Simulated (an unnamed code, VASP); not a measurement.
## Cross-check of BiTeI between VASP and the unnamed code

One calculation is typed for both programs; each brings its own data sets and cutoff. How far apart do they land? The cell is taken from a series of VASP runs on this material, whose earlier steps may have relaxed, scaled or displaced it; both programs get it as it stands.

Method: plane waves, with VASP 6.6.1 beside it; relaxation of cell and atoms at PBEsol and relaxation of cell and atoms at PBEsol with D3(BJ), in the unnamed code.

## 1. The structure

It takes space group P3m1 (No. 156, trigonal). Conventional cell: a = 4.339 Å, b = 4.339 Å, c = 6.832 Å, α = 90.00°, β = 90.00°, γ = 120.00°. Nearest to Bi lie 3 Te at 3.03 Å and 3 I at 3.26 Å. I has 3 Bi at 3.26 Å nearest. Nearest to Te lie 3 Bi at 3.03 Å. Farther neighbours and most contacts between anions are not listed.

Structure file:

```xyz
3
Lattice="4.3391 0.0000 0.0000 -2.1696 3.7578 0.0000 0.0000 0.0000 6.8323" Properties=species:S:1:pos:R:3 pbc="T T T"
Bi    0.0000    0.0000    6.2943
I     0.0000    2.5052    1.5458
Te    2.1696    1.2526    4.5900
```

## 2. VASP: relaxation of cell and atoms, PBEsol

The relaxed volume is the usual yardstick between codes: its relative difference is about their pressure difference at one cell divided by the bulk modulus.

Lines of VASP's logs that name or quote its potential files are left out.

Contents of INCAR:

```
SYSTEM = BiTeI
PREC = Accurate
ENCUT = 450
EDIFF = 1E-06
NELM = 100
ISMEAR = 0
SIGMA = 0.03
LREAL = .FALSE.
ALGO = Normal
GGA = PS
NBANDS = 20
LORBIT = 11
LWAVE = .FALSE.
LCHARG = .FALSE.
KPAR = 2
IBRION = 2
NSW = 50
ISIF = 3
EDIFFG = -0.004
```

Contents of POSCAR:

```
BiTeI
1.0
    4.3391234150      0.0000000000      0.0000000000
   -2.1695617075      3.7577911076      0.0000000000
    0.0000000000      0.0000000000      6.8323367595
Bi I Te
1 1 1
Direct
    0.0000000000      0.0000000000      0.9212445282
    0.3333333333      0.6666666667      0.2262535664
    0.6666666667      0.3333333333      0.6718018955
```

Contents of KPOINTS:

```
Automatic mesh
0
Gamma
6 6 4
0 0 0
```

The projector-augmented-wave data sets are Bi_d, I and Te (PBE family, release 64).

Launch:

```bash
$ mpirun -np 2 vasp_std
```

Numbers of over 12 decimals in the logs are rounded to 6 here.

Log:

```text
[banner, memory and clock lines left out]
running    2 mpi-ranks, on    1 nodes
 distrk:  each k-point on    1 cores,    2 groups
 distr:  one band on    1 cores,    1 groups

 POSCAR found type information on POSCAR BiI Te
 POSCAR found :  3 types and       3 ions
|                                                                             |
|               ----> ADVICE to this user running VASP <----                  |
|                                                                             |
|     You enforced a specific xc type in the INCAR file but a different       |
|     [... a line on the potential file left out ...]
|     I HOPE YOU KNOW WHAT YOU ARE DOING!                                     |
|                                                                             |

 LDA part: xc-table for (Slater+PW92), standard interpolation
 POSCAR, INCAR and KPOINTS ok, starting setup
 FFT: planning ... GRIDC
 FFT: planning ... GRID_SOFT
 FFT: planning ... GRID
 WAVECAR not read
 entering main loop
       N       E                     dE             d eps       ncg     rms          rms(c)
DAV:   1     0.198844255271E+03    0.19884E+03   -0.11013E+04   960   0.120E+03
DAV:   2     0.696046925505E+01   -0.19188E+03   -0.18566E+03  1116   0.288E+02
DAV:   3    -0.102640402021E+02   -0.17225E+02   -0.17023E+02  1200   0.954E+01
DAV:   4    -0.107851197888E+02   -0.52108E+00   -0.52075E+00  1240   0.188E+01
DAV:   5    -0.107972990039E+02   -0.12179E-01   -0.12179E-01  1324   0.257E+00    0.536E+00
DAV:   6    -0.106144955333E+02    0.18280E+00   -0.64539E-01  1248   0.458E+00    0.379E+00
DAV:   7    -0.106106197106E+02    0.38758E-02   -0.11752E-01  1136   0.160E+00    0.128E+00
DAV:   8    -0.106107932541E+02   -0.17354E-03   -0.10462E-02  1088   0.703E-01    0.376E-01
DAV:   9    -0.106108082409E+02   -0.14987E-04   -0.12328E-03  1120   0.235E-01    0.125E-01
DAV:  10    -0.106108399225E+02   -0.31682E-04   -0.15734E-04  1116   0.720E-02    0.241E-02
DAV:  11    -0.106108464944E+02   -0.65719E-05   -0.15669E-05  1480   0.229E-02    0.129E-02
DAV:  12    -0.106108466906E+02   -0.19624E-06   -0.90458E-07   712   0.576E-03
   1 F= -.10610847E+02 E0= -.10610847E+02  d E =-.106108E+02
[... from here on, the cycles between the ionic steps are left out ...]
   2 F= -.10610855E+02 E0= -.10610855E+02  d E =-.809334E-05
   3 F= -.10610688E+02 E0= -.10610688E+02  d E =0.158417E-03
   4 F= -.10610844E+02 E0= -.10610844E+02  d E =0.280201E-05
   7 F= -.10610853E+02 E0= -.10610853E+02  d E =-.626994E-05
   8 F= -.10610853E+02 E0= -.10610853E+02  d E =-.662734E-05
   9 F= -.10610857E+02 E0= -.10610857E+02  d E =-.389285E-05
  10 F= -.10610847E+02 E0= -.10610847E+02  d E =0.651875E-05
  11 F= -.10610856E+02 E0= -.10610856E+02  d E =-.227791E-05
  12 F= -.10610858E+02 E0= -.10610858E+02  d E =-.419050E-05
  13 F= -.10610858E+02 E0= -.10610858E+02  d E =-.455820E-05
  14 F= -.10610865E+02 E0= -.10610865E+02  d E =-.734828E-05
  15 F= -.10610726E+02 E0= -.10610726E+02  d E =0.131710E-03
  16 F= -.10610856E+02 E0= -.10610856E+02  d E =0.199433E-05
  17 F= -.10610861E+02 E0= -.10610861E+02  d E =-.336764E-05
  18 F= -.10610863E+02 E0= -.10610863E+02  d E =-.508649E-05
  19 F= -.10610864E+02 E0= -.10610864E+02  d E =-.572881E-05
  20 F= -.10610864E+02 E0= -.10610864E+02  d E =-.603907E-05
 curvature:  -0.02 expect dE=-0.478E-06 dE for cont linesearch -0.213E-06
 ZBRENT: accuracy reached
 trial: gam= 0.00000 g(F)=  0.752E-05 g(S)=  0.172E-04 ort =-0.184E-04 (trialstep = 0.842E+00)
 search vector abs. value=  0.247E-04
 bond charge predicted
       N       E                     dE             d eps       ncg     rms          rms(c)
DAV:   1    -0.106109891193E+02   -0.12496E-03   -0.34702E-03  1260   0.699E-01    0.612E-02
DAV:   2    -0.106108883332E+02    0.10079E-03   -0.19535E-04  1276   0.176E-01    0.270E-02
DAV:   3    -0.106108659923E+02    0.22341E-04   -0.76533E-05  1292   0.977E-02    0.683E-03
DAV:   4    -0.106108662519E+02   -0.25957E-06   -0.25637E-06   776   0.130E-02
  21 F= -.10610866E+02 E0= -.10610866E+02  d E =-.233665E-05
 trial-energy change:   -0.000002  1 .order   -0.000014   -0.000021   -0.000007
 step:   1.2564(harm=  1.2564)  dis= 0.00055  next Energy=   -10.610879 (dE=-0.155E-04)
 reached required accuracy - stopping structural energy minimisation
```

Hardware: 2 MPI ranks of AMD EPYC 7R43 (Zen 3), shared host.

Parts of OUTCAR (step 2):

```text
ion  position               nearest neighbor table
   1  0.000  0.000  0.921-   3 3.03   3 3.03   3 3.03   2 3.26   2 3.26   2 3.26
   2  0.333  0.667  0.226-   1 3.26   1 3.26   1 3.26
   3  0.667  0.333  0.672-   1 3.03   1 3.03   1 3.03

  LATTYP: Found a hexagonal cell.
 ALAT       =     4.3391234150
 C/A-ratio  =     1.5745891753

 Subroutine GETGRP returns: Found  6 space group operations
 (whereof  6 operations were pure point group operations)

The static configuration has the point symmetry C_3v.

 Found     24 irreducible k-points:

   k-points           NKPTS =     24   k-points in BZ     NKDIM =     24   number of bands    NBANDS=     20

   dimension x,y,z NGX =    30 NGY =   30 NGZ =   48
   dimension x,y,z NGXF=    60 NGYF=   60 NGZF=   96

   ENCUT  =  450.0 eV  33.07 Ry    5.75 a.u.   7.51  7.51 11.82*2*pi/ulx,y,z

   NELECT =      28.0000    total number of electrons

 k-points in reciprocal lattice and weights: Automatic mesh
   0.00000000  0.00000000  0.00000000       0.007
   0.16666667  0.00000000  0.00000000       0.042
   0.33333333  0.00000000  0.00000000       0.042
   0.50000000  0.00000000  0.00000000       0.021
   0.16666667  0.16666667  0.00000000       0.042
   0.33333333  0.16666667  0.00000000       0.083
   0.33333333  0.33333333  0.00000000       0.014
   0.00000000  0.00000000  0.25000000       0.014
   0.16666667  0.00000000  0.25000000       0.042
[...]
0.33333333  0.16666667  0.50000000       0.083
   0.33333333  0.33333333  0.50000000       0.014

 average (electrostatic) potential at core
       1-106.1665       2 -90.8371       3 -89.1572

 E-fermi :   4.6059

 k-point     1 :       0.0000    0.0000    0.0000
  band No.  band energies     occupation
    ...
     10       3.0839      2.00000
     11       3.0839      2.00000
     12       3.5618      2.00000
     13       3.5618      2.00000
     14       3.6470      2.00000
     15       6.0262      0.00000
     16       6.5338      0.00000
     17       6.5338      0.00000
     18      10.2659      0.00000
     19      10.6918      0.00000
    ...

 k-point     2 :       0.1667    0.0000    0.0000
  band No.  band energies     occupation
    ...
     10       2.2350      2.00000
     11       2.5335      2.00000
     12       3.7027      2.00000
     13       3.7237      2.00000
     14       4.1846      2.00000
     15       6.0705      0.00000
     16       6.7354      0.00000
     17       6.7420      0.00000
     18       9.8004      0.00000
     19      10.6899      0.00000
    ...

 k-point     3 :       0.3333    0.0000    0.0000
  band No.  band energies     occupation
    ...
     10       1.2820      2.00000
     11       1.9143      2.00000
     12       2.8121      2.00000
     13       3.6530      2.00000
     14       4.0002      2.00000
     15       6.0938      0.00000
     16       6.9340      0.00000
     17       7.8020      0.00000
     18       8.8409      0.00000
     19      11.5072      0.00000
    ...

  Total       -0.0099864     -0.0099864      0.0014101      0.0000000     -0.0000000      0.0000000
  in kB       -0.1435486     -0.1435486      0.0202691      0.0000000     -0.0000000      0.0000000
  external PRESSURE =      -0.0889427 kB  Pullay stress =       0.0000000 kB

  energy-cutoff  :      450.00
  volume of cell :      111.46
      direct lattice vectors                 reciprocal lattice vectors
     4.338904211 -0.000000000  0.000000000     0.230472938  0.133063613 -0.000000000
    -2.169452105  3.757601271 -0.000000000     0.000000000  0.266127225 -0.000000000
     0.000000000  0.000000000  6.836411886    -0.000000000  0.000000000  0.146275563

 POSITION                                       TOTAL-FORCE (eV/Angst)
 -----------------------------------------------------------------------------------
      0.00000      0.00000      6.29806         0.000000      0.000000      0.002476
     -0.00000      2.50507      1.54569        -0.000000     -0.000000     -0.003304
      2.16945      1.25253      4.59374         0.000000      0.000000      0.000827
 -----------------------------------------------------------------------------------
    total drift:                               -0.000000     -0.000000      0.000101

  FREE ENERGIE OF THE ION-ELECTRON SYSTEM (eV)
  ---------------------------------------------------
  free  energy   TOTEN  =       -10.6108662519 eV

  energy  without entropy=      -10.6108662519  energy(sigma->0) =      -10.61086625

 reached required accuracy - stopping structural energy minimisation

 total charge
# of ion       s       p       d       tot
------------------------------------------
    1        1.607   1.101   9.951  12.658
    2        1.520   2.729   0.015   4.265
    3        1.402   1.922   0.022   3.346
--------------------------------------------------
tot          4.528   5.752   9.989  20.269

[... 3 further parts left out ...]
```

CONTCAR:

```
BiTeI
   1.00000000000000
     4.3389042106521742   -0.0000000000000000    0.0000000000000000
    -2.1694521053260871    3.7576012710661542   -0.0000000000000000
     0.0000000000000000    0.0000000000000000    6.8364118861221987
  Bi              I               Te
     1     1     1
Direct
     0.0000000000000000    0.0000000000000000    0.9212520530948345
     0.3333333332999970    0.6666666667000030    0.2260961250849623
     0.6666666667000030    0.3333333332999970    0.6719518119202020
```

The run keeps the 6 symmetry operations of its start, so it cannot find a distortion of lower symmetry.

## 3. The unnamed code: relaxation of cell and atoms, PBEsol

The unnamed code runs on its default PAW (the set named soft_2) files.

The same cell, functional, mesh and smearing now go to the unnamed code, which takes its cutoff from its data sets.

Contents of input.yaml:

```yaml
crystal:
  lattice:
    - [4.339123415, 0.0, 0.0]
    - [-2.1695617075, 3.7577911076, 0.0]
    - [0.0, 0.0, 6.8323367595]
  atoms:
    - { symbol: Bi, position: [0.0, 0.0, 0.9212445282] }
    - { symbol: I, position: [0.3333333333, 0.6666666667, 0.2262535664] }
    - { symbol: Te, position: [0.6666666667, 0.3333333333, 0.6718018955] }
hamiltonian:
  xc: pbesol
  pseudopotentials: { kind: paw }
kpoints:
  mp_grid: { grid: [6, 6, 4] }
scf:
  occupations: { method: gaussian, width: 0.03 }
relax:
  f_tol: 0.01
  max_steps: 60
  cell: { stress_tol: 0.05 }
output:
  forces: true
  stress: true
```

Launch:

```bash
$ dft run input.yaml --threads 4 --pin off --max-ram 9216MiB --backend cpu --events-out ev --progress --plain --runs-dir out
```

Log:

```text
Engine: dft, aarch64-unknown-linux-gnu
Pseudopotentials: kind: paw
Pseudopotential: Bi, paw, valence charge 15, recommended cutoff 420 eV (normal), Bi.paw
Pseudopotential: I, paw, valence charge 17, recommended cutoff 420 eV (normal), I.paw
Pseudopotential: Te, paw, valence charge 16, recommended cutoff 420 eV (normal), Te.paw
Functional definition: PBEsol
  exchange = pbesol_x
  correlation = pbesol_c
Crystal: 3 atoms, lattice volume = 111.405 Å³
Basis set: ecut = 420 eV, 2201 PW (Γ), exchange–correlation on 60×60×96 points (8 copies of the dense FFT grid, shifted against one another)
Bands: 29, of which v1, the nominal top of the filled ones, is band 24 counted from 1 (23 counted from 0)
Symmetry: 6 space group operations
Space group: P3m1 (ITA 156), of the structure as read, at distance tolerance 4.8e-5 Å
k-points: 24 of 144 (time reversal used)
Non-local potential: Bi, projectors of the file, l = 0: 2, l = 1: 2, l = 2: 2, l = 3: 2
Non-local potential: I, projectors of the file, l = 0: 2, l = 1: 2, l = 2: 2, l = 3: 2
Non-local potential: Te, projectors of the file, l = 0: 2, l = 1: 2, l = 2: 2, l = 3: 2
PAW form: soft (Blöchl's): semilocal exchange-correlation on the pseudo side does not see the compensation charge
PAW frozen core: Bi, regenerated for the run's functional, and the local potential with it (the file was generated under x = pbe(κ = 0.804, μ = 0.219515), c = pbe(β = 0.066725))
PAW frozen core: I, regenerated for the run's functional, and the local potential with it (the file was generated under x = pbe(κ = 0.804, μ = 0.219515), c = pbe(β = 0.066725))
PAW frozen core: Te, regenerated for the run's functional, and the local potential with it (the file was generated under x = pbe(κ = 0.804, μ = 0.219515), c = pbe(β = 0.066725))
PAW one-centre angular grid: Bi, 590 points (default); XC on 64 Gauss nodes
PAW one-centre angular grid: I, 590 points (default); XC on 64 Gauss nodes
PAW one-centre angular grid: Te, 590 points (default); XC on 64 Gauss nodes
Initial density: superposition of atomic densities (neutral atoms: chi_scale 0, normalization atom), corrected by the library's trained network
Initial wavefunctions: pseudopotential atomic-orbital guess
Functional: x = pbesol(κ = 0.804, μ = 0.123457), c = pbesol(β = 0.046)
SCF iter   1: F=—  HF=-26576.843396 eV  |F-HF|=—  |Δ(HF+E_count)|=         —  Δρ=1.99e-3  dr2=7.77e-3  ethr=1.77e-3  ⟨swp⟩=8.3  Hψ=3493  notcnv=0
preconditioner: auto → Resta (q_TF=auto, 2.371 Å⁻¹)  ε∞=3.8  [insulator: Δε(μ)=1.106 eV  Ē_g=8.959 eV  σ=0.030 eV  W_gap=1.00  n_scr=22 (ndim 8)  ℏωp=14.9 eV  f_vac=0.046  D(μ)=0.00/eV (n_scr^D=0)  ε∞_Penn≈3.8]
SCF iter   2: F=—  HF=-26576.839383 eV  |F-HF|=—  |Δ(HF+E_count)|=   4.01e-3  Δρ=1.08e-3  dr2=1.23e-3  ethr=1.62e-5  ⟨swp⟩=2.1  Hψ=1439  notcnv=0  defer=24
SCF iter   3: F=—  HF=-26576.839428 eV  |F-HF|=—  |Δ(HF+E_count)|=   4.54e-5  Δρ=3.26e-4  dr2=1.31e-4  ethr=2.56e-6  ⟨swp⟩=3.0  Hψ=1237  notcnv=0  defer=24
SCF iter   4: F=—  HF=-26576.839470 eV  |F-HF|=—  |Δ(HF+E_count)|=   4.16e-5  Δρ=1.33e-4  dr2=2.52e-5  ethr=2.72e-7  ⟨swp⟩=2.6  Hψ=1085  notcnv=0  defer=24
SCF iter   5: F=—  HF=-26576.839484 eV  |F-HF|=—  |Δ(HF+E_count)|=   1.47e-5  Δρ=2.86e-5  dr2=1.69e-6  ethr=5.24e-8  ⟨swp⟩=2.0  Hψ=830  notcnv=0  defer=24
SCF iter   6: F=—  HF=-26576.839485 eV  |F-HF|=—  |Δ(HF+E_count)|=   6.87e-7  Δρ=1.15e-5  dr2=2.11e-7  ethr=3.52e-9  ⟨swp⟩=2.1  Hψ=1126  notcnv=0  defer=24
SCF iter   7: F=-26576.839485 eV  HF=-26576.839485 eV  |F-HF|=2.86e-8  |Δ(HF+E_count)|=   3.19e-7  Δρ=2.92e-6  dr2=2.00e-8  ethr=2.08e-10  ⟨swp⟩=5.1  Hψ=2607  notcnv=0
SCF 1 converged in 7 iterations: F = -26576.839485 eV  dr2 = 2.00e-8
  greatest PAW one-centre occupation: 0.999 electrons in one spin orbital (limit 2), on the I atom at site 1 (counted from 0), in its partial waves of l = 2
relax step   1: F+E_penalty+E_count = -26576.83948527 eV  Δ(F+E_penalty+E_count) = +0.000e0 eV  max|allowed force component| = 2.257e-2 eV/Å  Δτ_max = 0.0000 Å  P = -0.020 GPa  Ω = 111.405 Å³  (7 SCF iters, dr2 threshold 1.00e-7 eV, accepted)
[...]
relax step   2: F+E_penalty+E_count = -26576.83951301 eV  Δ(F+E_penalty+E_count) = -2.774e-5 eV  max|allowed force component| = 1.697e-2 eV/Å  Δτ_max = 0.0039 Å  P = +0.045 GPa  Ω = 111.407 Å³  energy of the carried Pulay correction = -3.151e-7 eV  (5 SCF iters, dr2 threshold 3.18e-8 eV, accepted)
[...]
relax step   3: F+E_penalty+E_count = -26576.83953861 eV  Δ(F+E_penalty+E_count) = -2.560e-5 eV  max|allowed force component| = 2.623e-3 eV/Å  Δτ_max = 0.0010 Å  P = +0.013 GPa  Ω = 111.495 Å³  energy of the carried Pulay correction = -1.385e-5 eV  (4 SCF iters, dr2 threshold 1.80e-8 eV, accepted)
[...]
relax step   4: F+E_penalty+E_count = -26576.83955070 eV  Δ(F+E_penalty+E_count) = -1.208e-5 eV  max|allowed force component| = 2.649e-3 eV/Å  Δτ_max = 0.0000 Å  P = +0.013 GPa  Ω = 111.495 Å³  stress off target by 3.16e-2 GPa  SCF on the basis re-selected at this cell (its energy is not comparable with the rows above)  (6 SCF iters)
basis re-selected at this cell: Δ(F+E_penalty+E_count) = -1.208e-5 eV, ΔP = -0.000 GPa vs the last step (what re-selecting the basis moved, of the pressure what is left beyond the Pulay correction that the steps carried, after the strain that the cell walked since its last selection, with what the two solves' SCF thresholds leave and, on support functions, any second-order correction that the steps lacked; it is no m [...]
SCF converged after 6 iterations
Free energy (F): -26576.839551 eV
Harris-Foulkes:  -26576.839551 eV  (|F-HF|=0.00e0)
Internal energy: -26576.839551 eV  (E = F + TS)
E sigma→0 (E₀):  -26576.839551 eV
Fermi energy:    7.812765 eV
--- Per-component energies (eV) ---
  E_band       = -774.898472
  E_kinetic    = 671.269579
  E_local      = -4979.879709  (includes V_loc(G=0)·N_el)
  E_nonlocal   = 166.273058
  E_hartree    = 2413.671199
  E_xc         = -401.071078
  E_vxc        = -376.854935  (∫ρ·V_xc dr)
  E_paw        = -19829.646548  (= ΣΔE_a)
  E_vpaw       = -1083.048313  (= ΣTr[D̂ρ^β])
  E_aug_tail   = -0.000622  (compensation charges beyond the density's cutoff)
  E_ewald      = -4618.332139
  E_core_change = 0.876709  (= ΣΔE_core)
  E_smearing   = -0.000000  (= −TS)
  E_closure    = -0.000000  (closes the sum)
  Σ components = -26576.839551   (vs F -26576.839551, Δ=0.00e0)
--- Forces (eV/Å), atoms counted from 1 ---
  atom   1  Bi     0.00000000    -0.00000000     0.00264965
  atom   2  I      0.00000000    -0.00000000    -0.00254111
  atom   3  Te     0.00000000     0.00000000    -0.00010716
  max |Σ_I F_I| component: 1.39e-6 eV/Å
--- Stress (GPa, compression-positive) ---
        0.004145       0.000000       0.000000
        0.000000       0.004145       0.000000
        0.000000       0.000000       0.031620
  P = ⅓ Tr σ = 0.0133 GPa (0.133 kbar)
--- Relaxed structure (3 steps of the walk, 3 accepted, 1 SCFs on fresh bases) ---
  F+E_penalty+E_count = -26576.83955070 eV   max|allowed force component| = 2.649e-3 eV/Å   (the final SCF, on the basis selected at the relaxed cell)
  cell:  # Å, volume = 111.4948 Å³
    - [4.339448, 0, 0.0]
    - [-2.169724, 3.758072, 0]
    - [0.0, 0, 6.836832]
  atoms:
    - { symbol: Bi, position: [0, 0, 0.921140] }
    - { symbol: I, position: [0.333333, 0.666667, 0.225791] }
    - { symbol: Te, position: [0.666667, 0.333333, 0.672370] }
```

Wall time 6.5 s (4 threads of Arm Neoverse V2, shared host); peak memory 0.43 GiB; 24 s of CPU time.

## 4. Differences

Known differences besides the potentials themselves: both relaxations stop at a tolerance, which leaves soft axes loose, and VASP keeps its plane-wave basis; the data sets hold 48 valence electrons in the unnamed code (default PAW (the set named soft_2) files) and 28 in VASP; the cutoff is 420 eV in the unnamed code and 450 eV in VASP; the unnamed code makes its cores anew for this functional, VASP keeps those of its PBE data sets; VASP leaves aspherical gradient terms in its spheres out (LASPH is not set), the unnamed code keeps them; the unnamed code adds a Pulay correction to the stress that steers its cell, VASP none. Total energies have different zeros and are not compared.

The two programs side by side:

```
                                         quantity  unnamed   VASP  difference
                                      volume (Å³)  111.49  111.46     +0.03 %
edge a after relaxation, in the typed setting (Å)   4.339   4.339     +0.01 %
edge c after relaxation, in the typed setting (Å)   6.837   6.836     +0.01 %
```

The walks stopped with 0.01 GPa left in the unnamed code and -0.01 GPa in VASP; each walk ends within a tolerance, so the volume difference is uncertain by about these residues over the bulk modulus, most in soft cells.

(Continued in part 2 of 2.)

[Lines on the potential files, build, host, timing and source positions are cut from VASP's logs without a mark.]

[Logs are printed without paths, hosts, clocks, repeated set-up lines and the standing remarks that a program may print on its own settings, such as how far it seeks lower states.]

[Hosts, paths, dates, database ids (printed as entryN), source tags and the programs' standing remarks are cut or masked in the printed files.]
